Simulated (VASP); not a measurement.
# MnBr2 (P-3m1) in VASP: single point with PBEsol

Aim: the single point of MnBr2 with PBEsol.

Program: VASP 6.6.1. These are calculated values, not measurements. Logs are shortened: lines on timing, memory, paths and dates and some standing lists are left out, and cuts for length are marked.

### 1 The cell of the first run

It takes space group P-3m1 (No. 164, trigonal). The conventional cell has a = 3.820 Å, b = 3.820 Å, c = 6.190 Å, α = 90.00°, β = 90.00°, γ = 120.00°. Mn (site symmetry -3m) has 6 Br at 2.69 Å within 3.6 Å. Br (site symmetry 3m) has 3 Mn at 2.69 Å within 3.6 Å.

### 2 Single point, PBEsol, collinear spin, ferromagnetic start

INCAR reads:

```
PREC     = Accurate       # precision mode
ENCUT    = 520            # plane-wave cutoff, eV
EDIFF    = 1E-6           # SCF threshold, eV
ISMEAR   = -1             # smearing method
SIGMA    = 0.05           # smearing width, eV
LREAL    = False          # projectors in reciprocal space
LASPH    = True           # aspherical terms in the spheres
NELM     = 150            # most SCF steps
ALGO     = Normal         # electronic algorithm
ISIF     = 2              # what is computed and relaxed
LWAVE    = False          # write WAVECAR
LCHARG   = False          # write CHGCAR
ISPIN    = 2              # spin polarisation
MAGMOM   = 4.5 4.5 0 0 0 0 # initial moments
LORBIT   = 11             # projections on sites
LMAXMIX  = 4              # l up to which the mixer works
GGA      = PS             # functional
NBANDS   = 40             # bands
KPAR     = 4
```

KPOINTS reads:

```
Automatic mesh
0
Gamma
  7 5 7
```

POSCAR reads:

```
MnBr2
1.0
   -3.8200000000      0.0000000000      0.0000000000
    0.0000000000      6.6164340840      0.0000000000
    1.9100000000     -3.3082170420     -6.1900000000
Mn Br
2 4
Direct
    0.0000000000      0.0000000000      0.0000000000
    0.5000000000      0.5000000000      0.0000000000
    0.8750000000      0.2083333340      0.7500000000
    0.3750000000      0.7083333330      0.7500000000
    0.1250000000      0.7916666660      0.2500000000
    0.6250000000      0.2916666670      0.2500000000
```

Potentials or basis: VASP PAW PBE potentials, release 64 (Mn_pv, Br).

Run with:

```console
> cat potpaw_PBE.64/Mn_pv/POTCAR potpaw_PBE.64/Br/POTCAR > POTCAR
> mpirun -np 4 vasp_std > vasp.out
```

OUTCAR:

```text
PREC = Accurate
   ENCUT = 520
   EDIFF = 1E-6
   ISMEAR = -1
   LREAL = False
   LASPH = True
   NELM = 150
   ISIF = 2
   ISPIN = 2
   LORBIT = 11
   GGA = PS

 ion  position               nearest neighbor table
   1  0.000  0.000  0.000-   6 2.69   4 2.69   6 2.69   4 2.69   3 2.69   5 2.69
   2  0.500  0.500  0.000-   4 2.69   6 2.69   5 2.69   3 2.69   3 2.69   5 2.69
   3  0.875  0.208  0.750-   2 2.69   2 2.69   1 2.69
   4  0.375  0.708  0.750-   2 2.69   1 2.69   1 2.69
   5  0.125  0.792  0.250-   2 2.69   2 2.69   1 2.69
   6  0.625  0.292  0.250-   2 2.69   1 2.69   1 2.69

  LATTYP: Found a body centered orthorhombic cell.
 ALAT       =     3.8200000000
 B/A-ratio  =     1.7320508073
 C/A-ratio  =     3.2408376963

  Lattice vectors:

 A1 = (  -1.9100000000,   3.3082170420,   6.1900000000)
 A2 = (   1.9100000000,  -3.3082170420,   6.1900000000)
 A3 = (   1.9100000000,   3.3082170420,  -6.1900000000)

Analysis of symmetry for initial positions (statically):
=====================================================================
 Subroutine PRICEL returns following result:

  LATTYP: Found a hexagonal cell.
 ALAT       =     3.8200000000
 C/A-ratio  =     1.6204188482
[... 12 lines left out ...]
 Subroutine GETGRP returns: Found  4 space group operations
 (whereof  4 operations were pure point group operations)
 out of a pool of  8 trial point group operations.

The static configuration has the point symmetry C_2h.

Analysis of symmetry for dynamics (positions and initial velocities):
=====================================================================
 Subroutine PRICEL returns following result:

  LATTYP: Found a hexagonal cell.
 ALAT       =     3.8200000000
 C/A-ratio  =     1.6204188482
[... 12 lines left out ...]
 Subroutine GETGRP returns: Found  4 space group operations
 (whereof  4 operations were pure point group operations)
 out of a pool of  8 trial point group operations.

The dynamic configuration has the point symmetry C_2h.

Analysis of structural, dynamic, and magnetic symmetry:
=====================================================================
 Subroutine PRICEL returns following result:

  LATTYP: Found a hexagonal cell.
 ALAT       =     3.8200000000
 C/A-ratio  =     1.6204188482
[... 12 lines left out ...]
 Subroutine GETGRP returns: Found  4 space group operations
 (whereof  4 operations were pure point group operations)
 out of a pool of  8 trial point group operations.

The overall configuration has the point symmetry C_2h.

 Subroutine INISYM returns: Found  4 space group operations
 (whereof  4 operations are pure point group operations),
 and found     2 'primitive' translations

----------------------------------------------------------------------------------------

                                     Primitive cell

  volume of cell :      78.2254

  direct lattice vectors                    reciprocal lattice vectors
     3.820000000  0.000000000  0.000000000     0.261780105 -0.151138814  0.000000000
    -1.910000000 -3.308217042  0.000000000     0.000000000 -0.302277628  0.000000000
     0.000000000 -0.000000000 -6.190000000     0.000000000  0.000000000 -0.161550889

  length of vectors
     3.820000000  3.820000000  6.190000000     0.302277628  0.302277628  0.161550889

  position of ions in fractional coordinates (direct lattice)
     0.000000000  0.000000000  0.000000000
     0.666666666  0.333333332  0.750000000
     0.333333334  0.666666668  0.250000000

  ion indices of the primitive-cell ions
   primitive index   ion index
                 1           1
                 2           3
                 3           5

----------------------------------------------------------------------------------------

 KPOINTS: Automatic mesh

Automatic generation of k-mesh.
 Grid dimensions read from file:
 generate k-points for:    7    5    7

 Generating k-lattice:

  Cartesian coordinates                     Fractional coordinates (reciprocal lattice)
    -0.037397158  0.000000000 -0.011539349     0.142857143  0.000000000  0.000000000
     0.000000000  0.030227763 -0.016155089     0.000000000  0.200000000 -0.000000000
     0.000000000  0.000000000 -0.023078698     0.000000000  0.000000000  0.142857143

  Length of vectors
     0.039136990  0.034273963  0.023078698

  Shift w.r.t. Gamma in fractional coordinates (k-lattice)
     0.000000000  0.000000000  0.000000000

 -----------------------------------------------------------------------------
|                                                                             |
[... 11 lines left out ...]
|        whereas your k-lattice is base-centered monoclinic.                  |
|                                                                             |
|     Results are often still useful ...                                      |
|                                                                             |
 -----------------------------------------------------------------------------

 WARNING: IBZKPT: internal override: KBLOWUP is changed to .FALSE.
      ... skipping the blow-up phase ...

 Subroutine IBZKPT returns following result:
 ===========================================

 Found     72 irreducible k-points:

 Following reciprocal coordinates:
            Coordinates               Weight
  0.000000  0.000000  0.000000      1.000000
  0.142857  0.000000  0.000000      4.000000
  0.285714  0.000000  0.000000      4.000000
  0.428571  0.000000  0.000000      4.000000
  0.000000  0.200000  0.000000      2.000000
  0.142857  0.200000  0.000000      4.000000
[... 16 lines left out ...]
 -0.428571  0.000000  0.142857      4.000000
 -0.285714  0.000000  0.142857      2.000000
 [... further k-points ...]
   k-points           NKPTS =     72   k-points in BZ     NKDIM =     72   number of bands    NBANDS=     40
   number of dos      NEDOS =    301   number of ions     NIONS =      6
   total plane-waves  NPLWV =  75600
   dimension x,y,z NGX =    28 NGY =   50 NGZ =   54
   dimension x,y,z NGXF=    56 NGYF=  100 NGZF=  108
   ions per type =               2   4
   NGX,Y,Z   is equivalent  to a cutoff of  12.19, 12.56, 12.34 a.u.
   NGXF,Y,Z  is equivalent  to a cutoff of  24.37, 25.13, 24.68 a.u.
 SYSTEM =  unknown system
   PREC   = accura    normal or accurate (medium, high low for compatibility)
   ISTART =      0    job   : 0-new  1-cont  2-samecut
   ICHARG =      2    charge: 1-file 2-atom 10-const
   ISPIN  =      2    spin polarized calculation?
   LNONCOLLINEAR =      F non collinear calculations
   LSORBIT =      F    spin-orbit coupling
   LASPH  =      T    aspherical Exc in radial PAW
   ENCUT  =  520.0 eV  38.22 Ry    6.18 a.u.   7.10 12.30 13.52*2*pi/ulx,y,z
   NELM   =    150;   NELMIN=  2; NELMDL= -5     # of ELM steps
   EDIFF  = 0.1E-05   stopping-criterion for ELM
   LREAL  =      F    real-space projection
   EDIFFG = 0.1E-04   stopping-criterion for IOM
   NSW    =      0    number of steps for IOM
   IBRION =     -1    ionic relax: 0-MD 1-quasi-New 2-CG
   NFREE  =      0    steps in history (QN), initial steepest desc. (CG)
   ISIF   =      2    stress and relaxation
   ISYM   =      2    0-nonsym 1-usesym 2-fastsym
   POTIM  = 0.5000    time-step for ionic-motion
   TEBEG  =    0.0;   TEEND  =   0.0 temperature during run
   PSTRESS=    0.0 pullay stress
   NELECT =      54.0000    total number of electrons
   NUPDOWN=      -1.0000    fix difference up-down
   EMIN   =  10.00;   EMAX   =-10.00  energy-range for DOS
   EFERMI =   0.00;   METHOD = LEGACY
   ISMEAR =    -1;   SIGMA  =   0.05  broadening in eV -4-tet -1-fermi 0-gaus
   EFERMI_NEDOS =   21; number of points for ismear=-14 and -15
   IALGO  =     38    algorithm
   IMIX   =      4    mixing-type and parameters
     AMIX     =   0.40;   BMIX     =  1.00
     AMIX_MAG =   1.60;   BMIX_MAG =  1.00
  volume/ion in A,a.u.               =      26.08       175.96
  Fermi-wavevector in a.u.,A,eV,Ry     =   1.148365  2.170096 17.942588  1.318743
  Thomas-Fermi vector in A             =   2.285041
   LORBIT       =     11    0 simple, 1 ext, 2 COOP (PROOUT), +10 PAW based schemes
   GGA     = PS    functional components
   LHFCALC =     F    Hartree Fock is set to
   AEXX    =    0.0000 exact exchange contribution
   IVDW    =     0    specifies the selected vdW correction
   LEPSILON=     F    determine dielectric tensor
   LRPA    =     F    only Hartree local field effects (RPA)
 spin polarized calculation
  energy-cutoff  :      520.00
  volume of cell :      156.45
 maximum number of plane-waves:      4233
   NGX = 15   NGY = 25   NGZ = 27

 number of electron      53.9999986 magnetization      10.0051974

 number of electron      53.9999986 magnetization       9.9998436

 Free energy of the ion-electron system (eV)
  ---------------------------------------------------
  ext. energy  EPLUGINS =         0.00000000
  ---------------------------------------------------
  free energy    TOTEN  =       -30.96706761 eV

  energy without entropy =      -30.96706739  energy(sigma->0) =      -30.96706750

 E-fermi :   2.8353     XC(G=0):  -9.1423

 val. band max:        2.1730155193   @ k =   0.0000   0.0000   0.4286
 cond. band min:       3.5225196531   @ k =   0.0000   0.0000   0.4286
 fundamental gap:      1.3495041339
 Fermi energy:         2.8352743018

 spin component 1

 k-point     1 :       0.0000    0.0000    0.0000
  band No.  band energies     occupation
      1     -47.6089      1.00000
      2     -47.6061      1.00000
      3     -47.6051      1.00000
      4     -47.6051      1.00000
      5     -47.6030      1.00000
      6     -47.6025      1.00000
[... 997 lines left out ...]
     38       8.6568      0.00000
     39      10.1111      0.00000

 [... further k-points ...]

 spin component 2

 k-point     1 :       0.0000    0.0000    0.0000
  band No.  band energies     occupation
      1     -42.9262      1.00000
      2     -42.9222      1.00000
      3     -42.9209      1.00000
      4     -42.9208      1.00000
      5     -42.9136      1.00000
      6     -42.9127      1.00000
[... 997 lines left out ...]
     38       9.2392      0.00000
     39      10.3279      0.00000

 [... further k-points ...]

 [bands above 39 left out]

------------------------ aborting loop because EDIFF is reached ----------------------------------------

  FORCE on cell =-STRESS in cart. coord.  units (eV):
  Direction    XX          YY          ZZ          XY          YZ          ZX
  --------------------------------------------------------------------------------------
  -------------------------------------------------------------------------------------
  Total       -1.2778947     -1.2825147     -1.4454432      0.0000000     -0.0019289      0.0000000
  in kB      -13.0866250    -13.1339369    -14.8024503      0.0000000     -0.0197532      0.0000000
  external PRESSURE =     -13.6743374 kB  Pullay stress =       0.0000000 kB

 VOLUME and BASIS-vectors are now :
 -----------------------------------------------------------------------------
  energy-cutoff  :      520.00
  volume of cell :      156.45
      direct lattice vectors                 reciprocal lattice vectors
    -3.820000000  0.000000000  0.000000000    -0.261780105  0.000000000 -0.080775444
     0.000000000  6.616434084  0.000000000     0.000000000  0.151138814 -0.080775444
     1.910000000 -3.308217042 -6.190000000     0.000000000  0.000000000 -0.161550889

 POSITION                                       TOTAL-FORCE (eV/Angst)
 -----------------------------------------------------------------------------------
      0.00000      0.00000      0.00000        -0.000000      0.000000      0.000000
     -1.91000      3.30822      0.00000         0.000000      0.000000      0.000000
     -1.91000     -1.10274     -4.64250         0.000000     -0.000086     -0.390350
      0.00000      2.20548     -4.64250         0.000000     -0.000086     -0.390350
      0.00000      4.41096     -1.54750         0.000000      0.000086      0.390350
     -1.91000      1.10274     -1.54750         0.000000      0.000086      0.390350
 -----------------------------------------------------------------------------------
    total drift:                                0.000000      0.000000     -0.000000

  FREE ENERGIE OF THE ION-ELECTRON SYSTEM (eV)
  ---------------------------------------------------
  free  energy   TOTEN  =       -30.9670676095 eV

  energy  without entropy=      -30.9670673916  energy(sigma->0) =      -30.96706750

 total charge

# of ion       s       p       d       tot
------------------------------------------
    1        0.203   6.150   4.914  11.267
    2        0.203   6.150   4.914  11.267
    3        1.606   3.221   0.019   4.847
    4        1.606   3.221   0.019   4.847
    5        1.606   3.221   0.019   4.847
    6        1.606   3.221   0.019   4.847
--------------------------------------------------
tot          6.833  25.185   9.906  41.923

 magnetization (x)

# of ion       s       p       d       tot
------------------------------------------
    1        0.034   0.026   4.358   4.417
    2        0.034   0.026   4.358   4.417
    3        0.009   0.090   0.007   0.105
    4        0.009   0.090   0.007   0.105
    5        0.009   0.090   0.007   0.105
    6        0.009   0.090   0.007   0.105
--------------------------------------------------
tot          0.102   0.410   8.743   9.255
```

Run time: 4.9 min. Hardware: 4 MPI ranks of Intel Xeon Platinum 8259CL at 2.50GHz (Skylake/Cascade Lake), shared host; peak memory 0.73 GiB.

Results:

| Property | Result |
| --- | --- |
| Free energy | -30.9671 eV |
| Pressure | -1.4 GPa |
| Largest force | 0.390 eV/Å |
| Band gap on the k mesh | 1.35 eV |
| Net moment | 10.00 μB per cell |
| Site moments | Mn +4.42; Br +0.10 μB |
| Valence electrons inside the program's atomic spheres | Mn 11.27; Br 4.85 |

Forces on the atoms (eV/Å):
```
Mn   0.000  0.000  0.000
Mn   0.000  0.000  0.000
Br   0.000  0.000 -0.390
Br   0.000  0.000 -0.390
Br   0.000  0.000  0.390
Br   0.000  0.000  0.390
```

Caveat: the PAW data sets were made with another functional, which shifts forces and pressure a little; this functional lacks dispersion, which binds layers or chains, so the pressure and a relaxed spacing across them are unreliable.
